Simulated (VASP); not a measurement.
# Ba3Ca (Pm-3m) in VASP: single point with PBEsol

Aim: the single point of Ba3Ca with PBEsol.

All numbers are computed with VASP 6.6.1; they aren't measurements. Logs are shortened: lines on timing, memory, paths and dates and some standing lists are left out, and cuts for length are marked.

**1. The cell of the first run**

The structure is cubic, space group Pm-3m (No. 221). The conventional cell has a = 6.255 Å, b = 6.255 Å, c = 6.255 Å, α = 90.00°, β = 90.00°, γ = 90.00°. Ba (site symmetry 4/mmm) has 8 Ba at 4.42 Å and 4 Ca at 4.42 Å within 5.8 Å. Ca (site symmetry m-3m) has 12 Ba at 4.42 Å within 5.8 Å.

**2. Single point, PBEsol**

INCAR

```
SYSTEM = Ba3Ca
  PREC = Accurate
  ENCUT = 500
  EDIFF = 1E-6
  ISMEAR = 1
  SIGMA = 0.15
  LREAL = .FALSE.
  LASPH = .TRUE.
  NELM = 120
  ALGO = Normal
  ISIF = 2
  LWAVE = .FALSE.
  LCHARG = .FALSE.
  GGA = PS
  NBANDS = 28
  GGA_COMPAT = .FALSE.
```

KPOINTS

```
Automatic mesh
0
G
  4 4 4
  0 0 0
```

POSCAR

```
Ba3Ca
1.0
    6.2549310000      0.0000000000      0.0000000000
    0.0000000000      6.2549310000      0.0000000000
    0.0000000000      0.0000000000      6.2549310000
Ba Ca
3 1
Direct
    0.0000000000      0.5000000000      0.5000000000
    0.5000000000      0.0000000000      0.5000000000
    0.5000000000      0.5000000000      0.0000000000
    0.0000000000      0.0000000000      0.0000000000
```

Potentials or basis: VASP PAW PBE potentials, release 64 (Ba_sv, Ca_sv).

Command:

```
> cat potpaw_PBE.64/Ba_sv/POTCAR potpaw_PBE.64/Ca_sv/POTCAR > POTCAR
> mpirun -np 1 vasp_std > vasp.out
```

OUTCAR:

```text
SYSTEM = Ba3Ca
   PREC = Accurate
   ENCUT = 500
   EDIFF = 1E-6
   ISMEAR = 1
   LREAL = .FALSE.
   LASPH = .TRUE.
   NELM = 120
   ISIF = 2
   GGA = PS

 ion  position               nearest neighbor table
   1  0.000  0.500  0.500-   2 4.42   3 4.42   3 4.42   2 4.42   2 4.42   3 4.42   3 4.42   2 4.42

   2  0.500  0.000  0.500-   1 4.42   3 4.42   3 4.42   1 4.42   3 4.42   3 4.42   1 4.42   1 4.42

   3  0.500  0.500  0.000-   1 4.42   2 4.42   1 4.42   2 4.42   2 4.42   2 4.42   1 4.42   1 4.42

   4  0.000  0.000  0.000-

  LATTYP: Found a simple cubic cell.
 ALAT       =     6.2549310000

  Lattice vectors:

 A1 = (   6.2549310000,   0.0000000000,   0.0000000000)
 A2 = (   0.0000000000,   6.2549310000,   0.0000000000)
 A3 = (   0.0000000000,   0.0000000000,   6.2549310000)

Analysis of symmetry for initial positions (statically):
=====================================================================
 Subroutine PRICEL returns:
 Original cell was already a primitive cell.

 Routine SETGRP: Setting up the symmetry group for a
 simple cubic supercell.

 Subroutine GETGRP returns: Found 48 space group operations
 (whereof 48 operations were pure point group operations)
 out of a pool of 48 trial point group operations.

The static configuration has the point symmetry O_h .

Analysis of symmetry for dynamics (positions and initial velocities):
=====================================================================
 Subroutine PRICEL returns:
 Original cell was already a primitive cell.

 Routine SETGRP: Setting up the symmetry group for a
 simple cubic supercell.

 Subroutine GETGRP returns: Found 48 space group operations
 (whereof 48 operations were pure point group operations)
 out of a pool of 48 trial point group operations.

The dynamic configuration has the point symmetry O_h .

 Subroutine INISYM returns: Found 48 space group operations
 (whereof 48 operations are pure point group operations),
 and found     1 'primitive' translations

----------------------------------------------------------------------------------------

                                     Primitive cell

  volume of cell :     244.7189

  direct lattice vectors                    reciprocal lattice vectors
     6.254931000  0.000000000  0.000000000     0.159873866  0.000000000  0.000000000
     0.000000000  6.254931000  0.000000000     0.000000000  0.159873866  0.000000000
     0.000000000  0.000000000  6.254931000     0.000000000  0.000000000  0.159873866

  length of vectors
     6.254931000  6.254931000  6.254931000     0.159873866  0.159873866  0.159873866

  position of ions in fractional coordinates (direct lattice)
     0.000000000  0.500000000  0.500000000
     0.500000000  0.000000000  0.500000000
     0.500000000  0.500000000  0.000000000
     0.000000000  0.000000000  0.000000000

  ion indices of the primitive-cell ions
   primitive index   ion index
                 1           1
                 2           2
                 3           3
                 4           4

----------------------------------------------------------------------------------------

 KPOINTS: Automatic mesh

Automatic generation of k-mesh.
 Grid dimensions read from file:
 generate k-points for:    4    4    4

 Generating k-lattice:

  Cartesian coordinates                     Fractional coordinates (reciprocal lattice)
     0.039968466  0.000000000  0.000000000     0.250000000  0.000000000  0.000000000
     0.000000000  0.039968466  0.000000000     0.000000000  0.250000000  0.000000000
     0.000000000  0.000000000  0.039968466     0.000000000  0.000000000  0.250000000

  Length of vectors
     0.039968466  0.039968466  0.039968466

  Shift w.r.t. Gamma in fractional coordinates (k-lattice)
     0.000000000  0.000000000  0.000000000

 Subroutine IBZKPT returns following result:
 ===========================================

 Found     10 irreducible k-points:

 Following reciprocal coordinates:
            Coordinates               Weight
  0.000000  0.000000  0.000000      1.000000
  0.250000  0.000000  0.000000      6.000000
  0.500000  0.000000  0.000000      3.000000
  0.250000  0.250000  0.000000     12.000000
  0.500000  0.250000  0.000000     12.000000
  0.500000  0.500000  0.000000      3.000000
  0.250000  0.250000  0.250000      8.000000
  0.500000  0.250000  0.250000     12.000000
  0.500000  0.500000  0.250000      6.000000
  0.500000  0.500000  0.500000      1.000000
   k-points           NKPTS =     10   k-points in BZ     NKDIM =     10   number of bands    NBANDS=     28
   number of dos      NEDOS =    301   number of ions     NIONS =      4
   total plane-waves  NPLWV = 110592
   dimension x,y,z NGX =    48 NGY =   48 NGZ =   48
   dimension x,y,z NGXF=    96 NGYF=   96 NGZF=   96
   ions per type =               3   1
   NGX,Y,Z   is equivalent  to a cutoff of  12.76, 12.76, 12.76 a.u.
   NGXF,Y,Z  is equivalent  to a cutoff of  25.52, 25.52, 25.52 a.u.
 SYSTEM =  Ba3Ca
   PREC   = accura    normal or accurate (medium, high low for compatibility)
   ISTART =      0    job   : 0-new  1-cont  2-samecut
   ICHARG =      2    charge: 1-file 2-atom 10-const
   ISPIN  =      1    spin polarized calculation?
   LNONCOLLINEAR =      F non collinear calculations
   LSORBIT =      F    spin-orbit coupling
   LASPH  =      T    aspherical Exc in radial PAW
   ENCUT  =  500.0 eV  36.75 Ry    6.06 a.u.  11.40 11.40 11.40*2*pi/ulx,y,z
   NELM   =    120;   NELMIN=  2; NELMDL= -5     # of ELM steps
   EDIFF  = 0.1E-05   stopping-criterion for ELM
   LREAL  =      F    real-space projection
   EDIFFG = 0.1E-04   stopping-criterion for IOM
   NSW    =      0    number of steps for IOM
   IBRION =     -1    ionic relax: 0-MD 1-quasi-New 2-CG
   NFREE  =      0    steps in history (QN), initial steepest desc. (CG)
   ISIF   =      2    stress and relaxation
   ISYM   =      2    0-nonsym 1-usesym 2-fastsym
   POTIM  = 0.5000    time-step for ionic-motion
   TEBEG  =    0.0;   TEEND  =   0.0 temperature during run
   PSTRESS=    0.0 pullay stress
   NELECT =      40.0000    total number of electrons
   NUPDOWN=      -1.0000    fix difference up-down
   EMIN   =  10.00;   EMAX   =-10.00  energy-range for DOS
   EFERMI =   0.00;   METHOD = LEGACY
   ISMEAR =     1;   SIGMA  =   0.15  broadening in eV -4-tet -1-fermi 0-gaus
   EFERMI_NEDOS =   21; number of points for ismear=-14 and -15
   IALGO  =     38    algorithm
   IMIX   =      4    mixing-type and parameters
     AMIX     =   0.40;   BMIX     =  1.00
     AMIX_MAG =   1.60;   BMIX_MAG =  1.00
  volume/ion in A,a.u.               =      61.18       412.86
  Fermi-wavevector in a.u.,A,eV,Ry     =   0.895102  1.691497 10.901080  0.801207
  Thomas-Fermi vector in A             =   2.017391
   LORBIT       =      0    0 simple, 1 ext, 2 COOP (PROOUT), +10 PAW based schemes
   GGA     = PS    functional components
   LHFCALC =     F    Hartree Fock is set to
   AEXX    =    0.0000 exact exchange contribution
   IVDW    =     0    specifies the selected vdW correction
   LEPSILON=     F    determine dielectric tensor
   LRPA    =     F    only Hartree local field effects (RPA)
 non-spin polarized calculation
 Methfessel and Paxton  Order N= 1 SIGMA  =   0.15
  energy-cutoff  :      500.00
  volume of cell :      244.72
 maximum number of plane-waves:      6238
 NGX is ok and might be reduce to    48
   NGX = 23   NGY = 23   NGZ = 23

 number of electron      40.0000009 magnetization

 Free energy of the ion-electron system (eV)
  ---------------------------------------------------
  ext. energy  EPLUGINS =         0.00000000
  ---------------------------------------------------
  free energy    TOTEN  =        -8.33163462 eV

  energy without entropy =       -8.33849512  energy(sigma->0) =       -8.33392146

 E-fermi :   1.4699     XC(G=0):  -7.3865

 val. band max:        1.4435184223   @ k =   0.0000   0.0000   0.0000
 cond. band min:       1.4948732333   @ k =   0.2500   0.2500   0.2500
 fundamental gap:      0.0513548111
 Fermi energy:         1.4698910535

 k-point     1 :       0.0000    0.0000    0.0000
  band No.  band energies     occupation
      1     -40.9626      2.00000
      2     -27.4660      2.00000
      3     -27.4207      2.00000
      4     -27.4207      2.00000
      5     -22.0034      2.00000
      6     -22.0034      2.00000
[... 20 lines left out ...]
     27       3.2614     -0.00000
     28       3.2614     -0.00000

 k-point     2 :       0.2500    0.0000    0.0000
  band No.  band energies     occupation
      1     -40.9626      2.00000
      2     -27.4602      2.00000
      3     -27.4264      2.00000
      4     -27.4206      2.00000
      5     -22.0034      2.00000
      6     -22.0034      2.00000
[... 20 lines left out ...]
     27       2.8801     -0.00000
     28       3.4416     -0.00000

 k-point     3 :       0.5000    0.0000    0.0000
  band No.  band energies     occupation
      1     -40.9626      2.00000
      2     -27.4509      2.00000
      3     -27.4358      2.00000
      4     -27.4206      2.00000
      5     -22.0035      2.00000
      6     -22.0034      2.00000
[... 20 lines left out ...]
     27       3.1635     -0.00000
     28       3.1750     -0.00000

 k-point     4 :       0.2500    0.2500    0.0000
  band No.  band energies     occupation
      1     -40.9626      2.00000
      2     -27.4551      2.00000
      3     -27.4282      2.00000
      4     -27.4239      2.00000
      5     -22.0035      2.00000
      6     -22.0034      2.00000
[... 144 lines left out ...]
     27       2.9934     -0.00000
     28       3.0257     -0.00000

 k-point     9 :       0.5000    0.5000    0.2500
  band No.  band energies     occupation
      1     -40.9626      2.00000
      2     -27.4356      2.00000
      3     -27.4356      2.00000
      4     -27.4356      2.00000
      5     -22.0036      2.00000
      6     -22.0036      2.00000
[... 20 lines left out ...]
     27       2.9271     -0.00000
     28       2.9300     -0.00000

 k-point    10 :       0.5000    0.5000    0.5000
  band No.  band energies     occupation
      1     -40.9626      2.00000
      2     -27.4356      2.00000
      3     -27.4356      2.00000
      4     -27.4356      2.00000
      5     -22.0036      2.00000
      6     -22.0036      2.00000
[... 20 lines left out ...]
     27       3.1187     -0.00000
     28       3.1236     -0.00000

------------------------ aborting loop because EDIFF is reached ----------------------------------------

  FORCE on cell =-STRESS in cart. coord.  units (eV):
  Direction    XX          YY          ZZ          XY          YZ          ZX
  --------------------------------------------------------------------------------------
  -------------------------------------------------------------------------------------
  Total       -1.4648813     -1.4648813     -1.4648813      0.0000000      0.0000000     -0.0000000
  in kB       -9.5905925     -9.5905925     -9.5905925      0.0000000      0.0000000     -0.0000000
  external PRESSURE =      -9.5905925 kB  Pullay stress =       0.0000000 kB

 VOLUME and BASIS-vectors are now :
 -----------------------------------------------------------------------------
  energy-cutoff  :      500.00
  volume of cell :      244.72
      direct lattice vectors                 reciprocal lattice vectors
     6.254931000  0.000000000  0.000000000     0.159873866  0.000000000  0.000000000
     0.000000000  6.254931000  0.000000000     0.000000000  0.159873866  0.000000000
     0.000000000  0.000000000  6.254931000     0.000000000  0.000000000  0.159873866

 POSITION                                       TOTAL-FORCE (eV/Angst)
 -----------------------------------------------------------------------------------
      0.00000      3.12747      3.12747         0.000000      0.000000      0.000000
      3.12747      0.00000      3.12747         0.000000      0.000000      0.000000
      3.12747      3.12747      0.00000         0.000000      0.000000      0.000000
      0.00000      0.00000      0.00000         0.000000      0.000000      0.000000
 -----------------------------------------------------------------------------------
    total drift:                                0.000000     -0.000000     -0.000000

  FREE ENERGIE OF THE ION-ELECTRON SYSTEM (eV)
  ---------------------------------------------------
  free  energy   TOTEN  =        -8.3316346221 eV

  energy  without entropy=       -8.3384951250  energy(sigma->0) =       -8.33392146
```

It took 83 s on 1 thread of Intel Xeon 8481C, shared host; peak memory 0.34 GiB.

What came out:

| Item | Value |
| --- | --- |
| Free energy | -8.3316 eV |
| Pressure | -1.0 GPa |
| Band gap on the k mesh | zero (bands 20 and 21 overlap by 0.26 eV) |

Caveat: the PAW data sets were made with another functional, which shifts forces and pressure a little; spin-orbit coupling is left out, which moves the levels of the heavy elements.

The gap in the log of VASP goes by the Fermi energy; the results here count the filled bands.